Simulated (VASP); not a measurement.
# CaPb (P4/mmm) in VASP: single point with PBEsol

Aim: the single point of CaPb with PBEsol.

All numbers are computed with VASP 6.6.1; they aren't measurements. Logs are shortened: lines on timing, memory, paths and dates and some standing lists are left out, and cuts for length are marked.

**1. The cell of the first run**

It takes space group P4/mmm (No. 123, tetragonal). The conventional cell has a = 3.481 Å, b = 3.481 Å, c = 4.590 Å, α = 90.00°, β = 90.00°, γ = 90.00°. Ca (site symmetry 4/mmm) has 8 Pb at 3.37 Å and 4 Ca at 3.48 Å within 4.4 Å. Pb (site symmetry 4/mmm) has 8 Ca at 3.37 Å and 4 Pb at 3.48 Å within 4.4 Å.

**2. Single point, PBEsol (normal strain along x -0.0133, normal strain along y -0.0133)**

The input, INCAR:

```
SYSTEM = CaPb
  PREC = Accurate
  ENCUT = 520
  EDIFF = 1E-6
  ISMEAR = 0
  SIGMA = 0.15
  LREAL = .FALSE.
  LASPH = .TRUE.
  NELM = 100
  ALGO = Fast
  ISIF = 2
  LWAVE = .FALSE.
  LCHARG = .FALSE.
  GGA = PS
  NBANDS = 19
```

The input, KPOINTS:

```
Automatic mesh
0
G
  12 12 10
  0 0 0
```

The input, POSCAR:

```
CaPb
1.0
    3.4805533167      0.0000000000      0.0000000000
    0.0000000000      3.4805533167      0.0000000000
    0.0000000000      0.0000000000      4.5896585650
Ca Pb
1 1
Direct
    0.0000000000      0.0000000000      0.0000000000
    0.5000000000      0.5000000000      0.5000000000
```

Potentials or basis: VASP PAW PBE potentials, release 64 (Ca_sv, Pb_d).

On the command line:

```sh
$ cat potpaw_PBE.64/Ca_sv/POTCAR potpaw_PBE.64/Pb_d/POTCAR > POTCAR
$ mpirun -np 1 vasp_std > vasp.out
```

OUTCAR:

```text
SYSTEM = CaPb
   PREC = Accurate
   ENCUT = 520
   EDIFF = 1E-6
   ISMEAR = 0
   LREAL = .FALSE.
   LASPH = .TRUE.
   NELM = 100
   ISIF = 2
   GGA = PS

 ion  position               nearest neighbor table
   1  0.000  0.000  0.000-   2 3.37   2 3.37   2 3.37   2 3.37   2 3.37   2 3.37   2 3.37   2 3.37

   2  0.500  0.500  0.500-   1 3.37   1 3.37   1 3.37   1 3.37   1 3.37   1 3.37   1 3.37   1 3.37

  LATTYP: Found a simple tetragonal cell.
 ALAT       =     3.4805533167
 C/A-ratio  =     1.3186577384

  Lattice vectors:

 A1 = (   3.4805533167,   0.0000000000,   0.0000000000)
 A2 = (   0.0000000000,   3.4805533167,   0.0000000000)
 A3 = (   0.0000000000,   0.0000000000,   4.5896585650)

Analysis of symmetry for initial positions (statically):
=====================================================================
 Subroutine PRICEL returns:
 Original cell was already a primitive cell.

 Routine SETGRP: Setting up the symmetry group for a
 simple tetragonal supercell.

 Subroutine GETGRP returns: Found 16 space group operations
 (whereof 16 operations were pure point group operations)
 out of a pool of 16 trial point group operations.

The static configuration has the point symmetry D_4h.

Analysis of symmetry for dynamics (positions and initial velocities):
=====================================================================
 Subroutine PRICEL returns:
 Original cell was already a primitive cell.

 Routine SETGRP: Setting up the symmetry group for a
 simple tetragonal supercell.

 Subroutine GETGRP returns: Found 16 space group operations
 (whereof 16 operations were pure point group operations)
 out of a pool of 16 trial point group operations.

The dynamic configuration has the point symmetry D_4h.

 Subroutine INISYM returns: Found 16 space group operations
 (whereof 16 operations are pure point group operations),
 and found     1 'primitive' translations

----------------------------------------------------------------------------------------

                                     Primitive cell

  volume of cell :      55.6003

  direct lattice vectors                    reciprocal lattice vectors
     3.480553317  0.000000000  0.000000000     0.287310640  0.000000000  0.000000000
     0.000000000  3.480553317  0.000000000     0.000000000  0.287310640  0.000000000
     0.000000000  0.000000000  4.589658565     0.000000000  0.000000000  0.217881131

  length of vectors
     3.480553317  3.480553317  4.589658565     0.287310640  0.287310640  0.217881131

  position of ions in fractional coordinates (direct lattice)
     0.000000000  0.000000000  0.000000000
     0.500000000  0.500000000  0.500000000

  ion indices of the primitive-cell ions
   primitive index   ion index
                 1           1
                 2           2

----------------------------------------------------------------------------------------

 KPOINTS: Automatic mesh

Automatic generation of k-mesh.
 Grid dimensions read from file:
 generate k-points for:   12   12   10

 Generating k-lattice:

  Cartesian coordinates                     Fractional coordinates (reciprocal lattice)
     0.023942553  0.000000000  0.000000000     0.083333333  0.000000000  0.000000000
     0.000000000  0.023942553  0.000000000     0.000000000  0.083333333  0.000000000
     0.000000000  0.000000000  0.021788113     0.000000000  0.000000000  0.100000000

  Length of vectors
     0.023942553  0.023942553  0.021788113

  Shift w.r.t. Gamma in fractional coordinates (k-lattice)
     0.000000000  0.000000000  0.000000000

 Subroutine IBZKPT returns following result:
 ===========================================

 Found    168 irreducible k-points:

 Following reciprocal coordinates:
            Coordinates               Weight
  0.000000  0.000000  0.000000      1.000000
  0.083333  0.000000  0.000000      4.000000
  0.166667  0.000000  0.000000      4.000000
  0.250000  0.000000  0.000000      4.000000
  0.333333  0.000000  0.000000      4.000000
  0.416667  0.000000  0.000000      4.000000
[... 16 lines left out ...]
  0.333333  0.333333  0.000000      4.000000
  0.416667  0.333333  0.000000      8.000000
 [... further k-points ...]
   k-points           NKPTS =    168   k-points in BZ     NKDIM =    168   number of bands    NBANDS=     19
   number of dos      NEDOS =    301   number of ions     NIONS =      2
   total plane-waves  NPLWV =  28224
   dimension x,y,z NGX =    28 NGY =   28 NGZ =   36
   dimension x,y,z NGXF=    56 NGYF=   56 NGZF=   72
   ions per type =               1   1
   NGX,Y,Z   is equivalent  to a cutoff of  13.37, 13.37, 13.04 a.u.
   NGXF,Y,Z  is equivalent  to a cutoff of  26.75, 26.75, 26.08 a.u.
 SYSTEM =  CaPb
   PREC   = accura    normal or accurate (medium, high low for compatibility)
   ISTART =      0    job   : 0-new  1-cont  2-samecut
   ICHARG =      2    charge: 1-file 2-atom 10-const
   ISPIN  =      1    spin polarized calculation?
   LNONCOLLINEAR =      F non collinear calculations
   LSORBIT =      F    spin-orbit coupling
   LASPH  =      T    aspherical Exc in radial PAW
   ENCUT  =  520.0 eV  38.22 Ry    6.18 a.u.   6.47  6.47  8.53*2*pi/ulx,y,z
   NELM   =    100;   NELMIN=  2; NELMDL= -5     # of ELM steps
   EDIFF  = 0.1E-05   stopping-criterion for ELM
   LREAL  =      F    real-space projection
   EDIFFG = 0.1E-04   stopping-criterion for IOM
   NSW    =      0    number of steps for IOM
   IBRION =     -1    ionic relax: 0-MD 1-quasi-New 2-CG
   NFREE  =      0    steps in history (QN), initial steepest desc. (CG)
   ISIF   =      2    stress and relaxation
   ISYM   =      2    0-nonsym 1-usesym 2-fastsym
   POTIM  = 0.5000    time-step for ionic-motion
   TEBEG  =    0.0;   TEEND  =   0.0 temperature during run
   PSTRESS=    0.0 pullay stress
   NELECT =      24.0000    total number of electrons
   NUPDOWN=      -1.0000    fix difference up-down
   EMIN   =  10.00;   EMAX   =-10.00  energy-range for DOS
   EFERMI =   0.00;   METHOD = LEGACY
   ISMEAR =     0;   SIGMA  =   0.15  broadening in eV -4-tet -1-fermi 0-gaus
   EFERMI_NEDOS =   21; number of points for ismear=-14 and -15
   IALGO  =     68    algorithm
   IMIX   =      4    mixing-type and parameters
     AMIX     =   0.40;   BMIX     =  1.00
     AMIX_MAG =   1.60;   BMIX_MAG =  1.00
  volume/ion in A,a.u.               =      27.80       187.60
  Fermi-wavevector in a.u.,A,eV,Ry     =   1.237237  2.338039 20.827194  1.530756
  Thomas-Fermi vector in A             =   2.371813
   LORBIT       =      0    0 simple, 1 ext, 2 COOP (PROOUT), +10 PAW based schemes
   GGA     = PS    functional components
   LHFCALC =     F    Hartree Fock is set to
   AEXX    =    0.0000 exact exchange contribution
   IVDW    =     0    specifies the selected vdW correction
   LEPSILON=     F    determine dielectric tensor
   LRPA    =     F    only Hartree local field effects (RPA)
 non-spin polarized calculation
 RMM-DIIS sequential band-by-band and
 Gauss-broadening in eV      SIGMA  =   0.15
  energy-cutoff  :      520.00
  volume of cell :       55.60
 maximum number of plane-waves:      1529
 NGX is ok and might be reduce to    28
   NGX = 13   NGY = 13   NGZ = 17

 number of electron      23.9999999 magnetization

 Free energy of the ion-electron system (eV)
  ---------------------------------------------------
  ext. energy  EPLUGINS =         0.00000000
  ---------------------------------------------------
  free energy    TOTEN  =        -7.27460930 eV

  energy without entropy =       -7.26817421  energy(sigma->0) =       -7.27139175

 E-fermi :   5.8833     XC(G=0):  -9.9811

 val. band max:        5.8802830914   @ k =   0.5000   0.2500   0.0000
 cond. band min:       5.8869126562   @ k =   0.0833   0.0833   0.0000
 fundamental gap:      0.0066295647
 Fermi energy:         5.8832872599

 k-point     1 :       0.0000    0.0000    0.0000
  band No.  band energies     occupation
      1     -35.3888      2.00000
      2     -16.4780      2.00000
      3     -16.4052      2.00000
      4     -16.4052      2.00000
      5     -10.9136      2.00000
      6     -10.7192      2.00000
[... 11 lines left out ...]
     18      10.0128      0.00000
     19      10.5167      0.00000

 k-point     2 :       0.0833    0.0000    0.0000
  band No.  band energies     occupation
      1     -35.3874      2.00000
      2     -16.4763      2.00000
      3     -16.4232      2.00000
      4     -16.4037      2.00000
      5     -10.9007      2.00000
      6     -10.7123      2.00000
[... 11 lines left out ...]
     18      10.6555      0.00000
     19      10.8139      0.00000

 k-point     3 :       0.1667    0.0000    0.0000
  band No.  band energies     occupation
      1     -35.3833      2.00000
      2     -16.4719      2.00000
      3     -16.4718      2.00000
      4     -16.3998      2.00000
      5     -10.8693      2.00000
      6     -10.6899      2.00000
[... 11 lines left out ...]
     18      11.0201      0.00000
     19      11.3638      0.00000

 k-point     4 :       0.2500    0.0000    0.0000
  band No.  band energies     occupation
      1     -35.3777      2.00000
      2     -16.5378      2.00000
      3     -16.4656      2.00000
      4     -16.3945      2.00000
      5     -10.8360      2.00000
      6     -10.6677      2.00000
[... 11 lines left out ...]
     18      11.5526      0.00000
     19      11.5799      0.00000

 k-point     5 :       0.3333    0.0000    0.0000
  band No.  band energies     occupation
      1     -35.3721      2.00000
      2     -16.6027      2.00000
      3     -16.4594      2.00000
      4     -16.3891      2.00000
      5     -10.8128      2.00000
      6     -10.6892      2.00000
[... 11 lines left out ...]
     18      11.5760      0.00000
     19      12.2086      0.00000

 k-point     6 :       0.4167    0.0000    0.0000
  band No.  band energies     occupation
      1     -35.3680      2.00000
      2     -16.6496      2.00000
      3     -16.4549      2.00000
      4     -16.3852      2.00000
      5     -10.8003      2.00000
      6     -10.7048      2.00000
[... 11 lines left out ...]
     18      11.4082      0.00000
     19      12.8917      0.00000

 k-point     7 :       0.5000    0.0000    0.0000
  band No.  band energies     occupation
      1     -35.3665      2.00000
      2     -16.6667      2.00000
      3     -16.4532      2.00000
      4     -16.3838      2.00000
      5     -10.7964      2.00000
      6     -10.7104      2.00000
[... 11 lines left out ...]
     18      11.5423      0.00000
     19      12.5502      0.00000

 k-point     8 :       0.0833    0.0833    0.0000
  band No.  band energies     occupation
      1     -35.3859      2.00000
      2     -16.4746      2.00000
      3     -16.4232      2.00000
      4     -16.4201      2.00000
      5     -10.8870      2.00000
      6     -10.7063      2.00000
[... 256 lines left out ...]
 k-point    20 :       0.3333    0.2500    0.0000
  band No.  band energies     occupation
      1     -35.3613      2.00000
      2     -16.5839      2.00000
      3     -16.5126      2.00000
      4     -16.4427      2.00000
      5     -10.7457      2.00000
      6     -10.6931      2.00000
[... 11 lines left out ...]
     18      11.2530      0.00000
     19      12.1653      0.00000

 k-point    21 :       0.4167    0.2500    0.0000
  band No.  band energies     occupation
      1     -35.3573      2.00000
      2     -16.6286      2.00000
      3     -16.5069      2.00000
      4     -16.4371      2.00000
      5     -10.7647      2.00000
      6     -10.7102      2.00000
[... 11 lines left out ...]
     18      11.1827      0.00000
     19      11.8171      0.00000

 k-point    22 :       0.5000    0.2500    0.0000
  band No.  band energies     occupation
      1     -35.3558      2.00000
      2     -16.6449      2.00000
      3     -16.5048      2.00000
      4     -16.4351      2.00000
      5     -10.7716      2.00000
      6     -10.7164      2.00000
[... 11 lines left out ...]
     18      11.1099      0.00000
     19      11.9958      0.00000

 k-point    23 :       0.3333    0.3333    0.0000
  band No.  band energies     occupation
      1     -35.3559      2.00000
      2     -16.5783      2.00000
      3     -16.5693      2.00000
      4     -16.4344      2.00000
      5     -10.7746      2.00000
      6     -10.6979      2.00000
[... 11 lines left out ...]
     18      10.9192      0.00000
     19      11.6687      0.00000

 k-point    24 :       0.4167    0.3333    0.0000
  band No.  band energies     occupation
      1     -35.3519      2.00000
      2     -16.6180      2.00000
      3     -16.5667      2.00000
      4     -16.4282      2.00000
      5     -10.7955      2.00000
      6     -10.7129      2.00000
[... 11 lines left out ...]
     18      10.4303      0.00000
     19      11.5855      0.00000

 [... further k-points ...]
[... 5 lines left out ...]
  --------------------------------------------------------------------------------------
  -------------------------------------------------------------------------------------
  Total        0.4357492      0.4357492      0.2416322      0.0000000      0.0000000     -0.0000000
  in kB       12.5565467     12.5565467      6.9628733      0.0000000      0.0000000     -0.0000000
  external PRESSURE =      10.6919889 kB  Pullay stress =       0.0000000 kB

 VOLUME and BASIS-vectors are now :
 -----------------------------------------------------------------------------
  energy-cutoff  :      520.00
  volume of cell :       55.60
      direct lattice vectors                 reciprocal lattice vectors
     3.480553317  0.000000000  0.000000000     0.287310640  0.000000000  0.000000000
     0.000000000  3.480553317  0.000000000     0.000000000  0.287310640  0.000000000
     0.000000000  0.000000000  4.589658565     0.000000000  0.000000000  0.217881131

 POSITION                                       TOTAL-FORCE (eV/Angst)
 -----------------------------------------------------------------------------------
      0.00000      0.00000      0.00000         0.000000      0.000000      0.000000
      1.74028      1.74028      2.29483         0.000000      0.000000      0.000000
 -----------------------------------------------------------------------------------
    total drift:                                0.000000      0.000000      0.000000

  FREE ENERGIE OF THE ION-ELECTRON SYSTEM (eV)
  ---------------------------------------------------
  free  energy   TOTEN  =        -7.2746093000 eV

  energy  without entropy=       -7.2681742063  energy(sigma->0) =       -7.27139175
```

It took 3.6 min on 1 thread of AMD EPYC 7R13 (Zen 3), shared host; peak memory 0.28 GiB.

Results:

```yaml
Free_energy: -7.2746 eV
Pressure: 1.1 GPa
Band_gap_on_the_k_mesh: zero (band 12 reaches 7.12 eV, above the bottom of band 13 at 4.05 eV)
```

Stress tensor (GPa, compression positive):
```
1.26 0.00 0.00
0.00 1.26 0.00
0.00 0.00 0.70
```

Caveat: the cell differs from its parent crystal (normal strain along x -0.0133, normal strain along y -0.0133); the PAW data sets were made with another functional, which shifts forces and pressure a little; spin-orbit coupling is left out, which moves the levels of the heavy elements.
